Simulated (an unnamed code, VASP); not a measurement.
**MoSe2 in two plane-wave programs**

Aim: how closely do two programs agree when they are given the same cell, functional and k mesh? Of the first pair: The structure shown is the start of the unnamed-code relaxation below; VASP solves that cell, so the two are compared at the walk's first step.

Method: plane waves, with VASP 6.6.1 beside it; PBE, in the unnamed code.

## 1. The structure

The cell holds 3 atoms: 1 Mo and 2 Se. Cell: a = 3.253 Å, b = 5.635 Å, c = 30.467 Å, α = 90.0°, β = 90.0°, γ = 30.0°. Vacuum lies along c. The height across the vacuum is the one that the program set for its solve, not the one typed.

## 2. The unnamed code: relaxation, PBE

The unnamed code runs on its default PAW (the set named soft_2) files.

The two programs are compared at the cell with which this relaxation starts, whose forces are those of its first step.

Contents of input.yaml:

```yaml
crystal:
  lattice:
    - [3.25310772, 0.0, 0.0]
    - [4.87966158, 2.81727393, 0.0]
    - [0.0, 0.0, 19.6051888]
  atoms:
    - { symbol: Mo, position: [0.0, 0.66666667, 0.5] }
    - { symbol: Se, position: [0.0, 0.0, 0.58501683] }
    - { symbol: Se, position: [0.0, 0.0, 0.41498317] }
  periodic: [true, true, false]
kpoints:
  mp_grid: { grid: [16, 16, 1] }
scf:
  occupations: { method: fermi_dirac, width: 0.05 }
hamiltonian:
  xc: pbe
  pseudopotentials: { kind: paw }
output:
  forces: true
  stress: true
relax:
  f_tol: 0.02
  max_steps: 50
  cell: {}
```

On the command line:

```bash
dft run input.yaml --threads 4 --pin off --max-ram 8192MiB --backend cpu --events-out ev --progress --plain --runs-dir out
```

Numbers of over 12 decimals in the logs are rounded to 6 here.

Log:

```text
Warning: crystal.periodic: the lattice vector that does not repeat stood 0.000° off the slab's normal, 19.605 Å along it as the deck builds it. The run solves the slab on a vector along the normal, 30.467 Å long, with every atom where it was (on the deck's vector they left 16.27 Å outside them, and the widest stretch free of ions among them is 1.67 Å). A fractional position that the run reports is one of the run's ce [...]
crystal.periodic: the lattice vector that does not repeat stood 0.000° off the slab's normal, 19.605 Å along it as the deck builds it. The run solves the slab on a vector along the normal, 30.467 Å long, with every atom where it was (on the deck's vector they left 16.27 Å outside them, and the widest stretch free of ions among them is 1.67 Å). A fractional position that the run reports is one of the run's cell, which [...]
Engine: dft, x86_64-unknown-linux-gnu
Pseudopotentials: kind: paw
Pseudopotential: Mo, paw, valence charge 14, recommended cutoff 420 eV (normal), Mo.paw
Pseudopotential: Se, paw, valence charge 16, recommended cutoff 420 eV (normal), Se.paw
Functional definition: PBE
  parameter kappa = 0.804
  parameter beta = 0.066725
  exchange = pbe_x(kappa = kappa, mu = beta*pi^2/3)
  correlation = pbe_c(beta = beta)
Crystal: 3 atoms, lattice volume = 279.228 Å³
Basis set: ecut = 420 eV, 5573 PW (Γ), exchange–correlation on 48×80×432 points (8 copies of the dense FFT grid, shifted against one another)
Bands: 28, of which v1, the nominal top of the filled ones, is band 23 counted from 1 (22 counted from 0)
Symmetry: 12 space group operations
Space group: P-6m2 (ITA 187), of the structure as read, at distance tolerance 6.5e-5 Å
k-points: 30 of 256 (time reversal used)
Non-local potential: Mo, projectors of the file, l = 0: 3, l = 1: 2, l = 2: 2, l = 3: 1
Non-local potential: Se, projectors of the file, l = 0: 2, l = 1: 2, l = 2: 3, l = 3: 1
PAW form: soft (Blöchl's): semilocal exchange-correlation on the pseudo side does not see the compensation charge
PAW one-centre angular grid: Mo, 590 points (default); XC on 64 Gauss nodes
PAW one-centre angular grid: Se, 590 points (default); XC on 64 Gauss nodes
Initial density: superposition of atomic densities (neutral atoms: chi_scale 0, normalization atom), corrected by the library's trained network
Initial wavefunctions: pseudopotential atomic-orbital guess
Functional: x = pbe(κ = 0.804, μ = 0.219515), c = pbe(β = 0.066725)
SCF iter   1: F=—  HF=-15896.172954 eV  |F-HF|=—  |Δ(HF+E_count)|=         —  Δρ=2.35e-3  dr2=4.15e-3  ethr=1.77e-3  ⟨swp⟩=14.0  Hψ=5685  notcnv=0
preconditioner: auto → Resta (q_TF=auto, 2.020 Å⁻¹)  ε∞=2.2  [insulator: Δε(μ)=1.651 eV  Ē_g=8.520 eV  σ=0.050 eV  W_gap=1.00  n_scr=18 (ndim 8)  ℏωp=9.4 eV  f_vac=0.767  D(μ)=0.00/eV (n_scr^D=0)  ε∞_Penn≈2.2  vacuum switching on, ρ_ref=5.3e-3 e/Å³]
[...]
preconditioner: auto → Resta (q_TF=auto, 2.006 Å⁻¹)  ε∞=2.2  [insulator: Δε(μ)=1.514 eV  Ē_g=8.278 eV  σ=0.050 eV  W_gap=1.00  n_scr=18 (ndim 8)  ℏωp=9.2 eV  f_vac=0.768  D(μ)=0.00/eV (n_scr^D=0)  ε∞_Penn≈2.2  vacuum switching on, ρ_ref=5.0e-3 e/Å³]
SCF iter   2: F=—  HF=-15896.226551 eV  |F-HF|=—  |Δ(HF+E_count)|=   1.21e-4  Δρ=5.93e-4  dr2=2.82e-3  ethr=3.95e-6  ⟨swp⟩=2.6  Hψ=1150  notcnv=0
SCF iter   3: F=—  HF=-15896.226206 eV  |F-HF|=—  |Δ(HF+E_count)|=   3.45e-4  Δρ=1.57e-4  dr2=5.10e-5  ethr=3.95e-6  ⟨swp⟩=2.5  Hψ=1057  notcnv=0
SCF iter   4: F=—  HF=-15896.226197 eV  |F-HF|=—  |Δ(HF+E_count)|=   8.93e-6  Δρ=2.73e-5  dr2=2.39e-6  ethr=1.11e-7  ⟨swp⟩=3.8  Hψ=1828  notcnv=0
SCF iter   5: F=-15896.226197 eV  HF=-15896.226197 eV  |F-HF|=1.37e-7  |Δ(HF+E_count)|=   3.49e-7  Δρ=1.07e-5  dr2=2.07e-7  ethr=6.52e-10  ⟨swp⟩=8.1  Hψ=4081  notcnv=0
SCF 3 converged in 5 iterations: F = -15896.226197 eV  dr2 = 2.07e-7
  greatest PAW one-centre occupation: 1.000 electrons in one spin orbital (limit 2), on the Se atom at site 2 (counted from 0), in its partial waves of l = 2
relax step   3: F+E_penalty+E_count = -15896.22619718 eV  Δ(F+E_penalty+E_count) = -4.250e-3 eV  max|allowed force component| = 3.279e-2 eV/Å  Δτ_max = 0.0101 Å  P = -0.104 N/m  Ω = 291.546 Å³  energy of the carried Pulay correction = -3.557e-4 eV  fix = [c, alpha, beta]  reactions: c -0.000 N/m  (5 SCF iters, dr2 threshold 3.00e-7 eV, accepted)
[...]
relax step   4: F+E_penalty+E_count = -15896.22636239 eV  Δ(F+E_penalty+E_count) = -1.652e-4 eV  max|allowed force component| = 1.535e-2 eV/Å  Δτ_max = 0.0053 Å  P = +0.070 N/m  Ω = 290.385 Å³  energy of the carried Pulay correction = -3.228e-4 eV  fix = [c, alpha, beta]  reactions: c +0.000 N/m  (6 SCF iters, dr2 threshold 6.72e-8 eV, accepted)
[...]
relax step   5: F+E_penalty+E_count = -15896.22640984 eV  Δ(F+E_penalty+E_count) = -4.745e-5 eV  max|allowed force component| = 5.999e-5 eV/Å  Δτ_max = 0.0018 Å  P = +0.007 N/m  Ω = 290.787 Å³  energy of the carried Pulay correction = -3.342e-4 eV  fix = [c, alpha, beta]  reactions: c +0.000 N/m  (6 SCF iters, dr2 threshold 6.97e-9 eV, accepted)
[...]
relax step   6: F+E_penalty+E_count = -15896.22671860 eV  Δ(F+E_penalty+E_count) = -3.088e-4 eV  max|allowed force component| = 4.903e-5 eV/Å  Δτ_max = 0.0000 Å  P = +0.005 N/m  Ω = 290.787 Å³  fix = [c, alpha, beta]  reactions: c +0.000 N/m  stress off target by 5.14e-3 N/m on what of the cell is left free  SCF on the basis re-selected at this cell (its energy is not comparable with the rows above)  (8 SCF iters)
basis re-selected at this cell: Δ(F+E_penalty+E_count) = -3.088e-4 eV, ΔP = -0.002 N/m vs the last step (what re-selecting the basis moved, of the pressure what is left beyond the Pulay correction that the steps carried, after the strain that the cell walked since its last selection, with what the two solves' SCF thresholds leave and, on support functions, any second-order correction that the steps lacked; it is no m [...]
SCF converged after 8 iterations
Free energy (F): -15896.226719 eV
Harris-Foulkes:  -15896.226719 eV  (|F-HF|=1.29e-9)
Internal energy: -15896.226719 eV  (E = F + TS)
E sigma→0 (E₀):  -15896.226719 eV
Entropy (-TS):   -0.000000 eV (-0.000 meV/atom)
Fermi energy:    -4.592648 eV
--- Per-component energies (eV) ---
  E_band       = -1611.330337
  E_kinetic    = 678.050689
  E_local      = -124303.511644  (includes V_loc(G=0)·N_el)
  E_nonlocal   = -1047.948598
  E_hartree    = 61597.193508
  E_xc         = -392.173510
  E_vxc        = -425.731554  (∫ρ·V_xc dr)
  E_paw        = -7024.175789  (= ΣΔE_a)
  E_vpaw       = 293.425260  (= ΣTr[D̂ρ^β])
  E_aug_tail   = -0.001127  (compensation charges beyond the density's cutoff)
  E_ewald      = 54596.339753
  E_smearing   = -0.000000  (= −TS)
  E_closure    = 0.000000  (closes the sum)
  Σ components = -15896.226719   (vs F -15896.226719, Δ=0.00e0)
--- Forces (eV/Å), atoms counted from 1 ---
  atom   1  Mo     0.00000000    -0.00000000    -0.00000000
  atom   2  Se    -0.00000000     0.00000000    -0.00004903
  atom   3  Se    -0.00000000     0.00000000     0.00004903
  max |Σ_I F_I| component: 1.27e-17 eV/Å
--- 2D stress c σ (N/m, compression-positive) ---
        0.005141       0.000000      -0.000000
       -0.000000       0.005141       0.000000
       -0.000000       0.000000       0.000000
  P = ½ c Tr σ = 0.0051 N/m
--- Relaxed structure (5 steps of the walk, 5 accepted, 1 SCFs on fresh bases) ---
  F+E_penalty+E_count = -15896.22671860 eV   max|allowed force component| = 4.903e-5 eV/Å   (the final SCF, on the basis selected at the relaxed cell)
  cell:  # Å, volume = 290.7865 Å³
    - [3.319758, 4.3074404241333686e-16, 0]
    - [4.979637, 2.874995, 0]
    - [0, 0, 30.467084]
  atoms:
    - { symbol: Mo, position: [-1.1102230246251565e-16, 0.666667, 0.321744] }
    - { symbol: Se, position: [0, 0, 0.376522] }
    - { symbol: Se, position: [0, 0, 0.266965] }
```

Elapsed: 32 s, on 4 threads of Intel Xeon Platinum 8259CL at 2.50GHz (Skylake/Cascade Lake), shared host; peak memory 0.78 GiB.

## 3. VASP: single point, PBE, start cell, pair 1

The same cell, functional, mesh and smearing now go to VASP, with its own data sets.

Lines of VASP's logs that name or quote its potential files are left out.

Contents of INCAR:

```
SYSTEM = MoSe2
PREC = Accurate
ENCUT = 400
EDIFF = 1E-06
NELM = 120
ISMEAR = -1
SIGMA = 0.05
LREAL = .FALSE.
ALGO = Normal
GGA = PE
NBANDS = 19
LASPH = .TRUE.
LORBIT = 11
LWAVE = .FALSE.
LCHARG = .FALSE.
ISIF = 2
LDIPOL = .TRUE.
IDIPOL = 3
DIPOL = 0.5 0.5 0.322
LVHAR = .TRUE.
GGA_COMPAT = .FALSE.
EFERMI = MIDGAP
NELMDL = -8
KPAR = 2
```

Contents of POSCAR:

```
MoSe2
1.0
    3.2531080000      0.0000000000      0.0000000000
    4.8796620000      2.8172740000      0.0000000000
    0.0000000000      0.0000000000     30.4670840000
Mo Se
1 2
Direct
    0.9999998225      0.6666667850      0.3217437547
    0.0000000000      0.0000000000      0.3764510250
    0.0000000000      0.0000000000      0.2670364844
```

Contents of KPOINTS:

```
Automatic mesh
0
Gamma
16 16 1
0 0 0
```

Potentials, in the order of the species: Mo_sv and Se (PBE family, release 64).

On the command line:

```bash
mpirun -np 2 vasp_std
```

Log:

```text
[banner, memory and clock lines left out]
running    2 mpi-ranks, on    1 nodes
 distrk:  each k-point on    1 cores,    2 groups
 distr:  one band on    1 cores,    1 groups

 POSCAR found type information on POSCAR MoSe
 POSCAR found :  2 types and       3 ions
 LDA part: xc-table for (Slater+PW92), standard interpolation
 POSCAR, INCAR and KPOINTS ok, starting setup
 FFT: planning ... GRIDC
 FFT: planning ... GRID_SOFT
 FFT: planning ... GRID
 WAVECAR not read
 entering main loop
       N       E                     dE             d eps       ncg     rms          rms(c)
DAV:   1     0.128864444860E+03    0.12886E+03   -0.11575E+04  1620   0.830E+02
DAV:   2    -0.971092156689E+01   -0.13858E+03   -0.13521E+03  1633   0.190E+02
DAV:   3    -0.207893085136E+02   -0.11078E+02   -0.11032E+02  1621   0.495E+01
DAV:   4    -0.209026404912E+02   -0.11333E+00   -0.11300E+00  1453   0.541E+00
DAV:   5    -0.209041446644E+02   -0.15042E-02   -0.15035E-02  1431   0.620E-01
DAV:   6    -0.209041775349E+02   -0.32870E-04   -0.32870E-04  1470   0.873E-02
DAV:   7    -0.209041784859E+02   -0.95096E-06   -0.95101E-06  1501   0.135E-02
DAV:   8    -0.209041785192E+02   -0.33346E-07   -0.33466E-07  1277   0.237E-03    0.185E+01
DAV:   9    -0.202923591983E+02    0.61182E+00   -0.73165E+00  1185   0.162E+01    0.534E+00
DAV:  10    -0.201757798161E+02    0.11658E+00   -0.50543E+00  1194   0.120E+01    0.517E+00
DAV:  11    -0.199423999291E+02    0.23338E+00   -0.11416E+00  1217   0.616E+00    0.954E-01
DAV:  12    -0.199406532297E+02    0.17467E-02   -0.46427E-02  1365   0.126E+00    0.711E-01
DAV:  13    -0.199382127187E+02    0.24405E-02   -0.95304E-03  1295   0.639E-01    0.142E-01
DAV:  14    -0.199377366134E+02    0.47611E-03   -0.47934E-04  1528   0.130E-01    0.666E-02
[...]
DAV:  18    -0.199379539824E+02   -0.10123E-03   -0.95776E-06  1411   0.131E-02    0.109E-02
DAV:  19    -0.199380542511E+02   -0.10027E-03   -0.56225E-06  1311   0.859E-03    0.289E-03
DAV:  20    -0.199380938466E+02   -0.39596E-04   -0.11858E-06  1179   0.489E-03    0.307E-03
DAV:  21    -0.199381138220E+02   -0.19975E-04   -0.11971E-06  1167   0.302E-03    0.170E-03
DAV:  22    -0.199381254732E+02   -0.11651E-04   -0.43815E-07  1100   0.249E-03    0.752E-04
DAV:  23    -0.199381313016E+02   -0.58284E-05   -0.19473E-07   997   0.107E-03    0.463E-04
DAV:  24    -0.199381336028E+02   -0.23012E-05   -0.45476E-08   972   0.783E-04    0.185E-04
DAV:  25    -0.199381346022E+02   -0.99943E-06   -0.74917E-09   803   0.333E-04
   1 F= -.19938135E+02 E0= -.19938135E+02  d E =-.110570E-07
```

Hardware: 2 MPI ranks of Intel Xeon Platinum 8375C at 2.90GHz (Ice Lake), shared host.

[end of part 1 of 2]

[Lines on the potential files, build, host, timing and source positions are cut from VASP's logs without a mark.]

[Logs are printed without paths, hosts, clocks, repeated set-up lines and the standing remarks that a program may print on its own settings, such as how far it seeks lower states.]

[Hosts, paths, dates, database ids (printed as entryN), source tags and the programs' standing remarks are cut or masked in the printed files.]

[VASP runs that did not converge can be left out without a line of their own.]
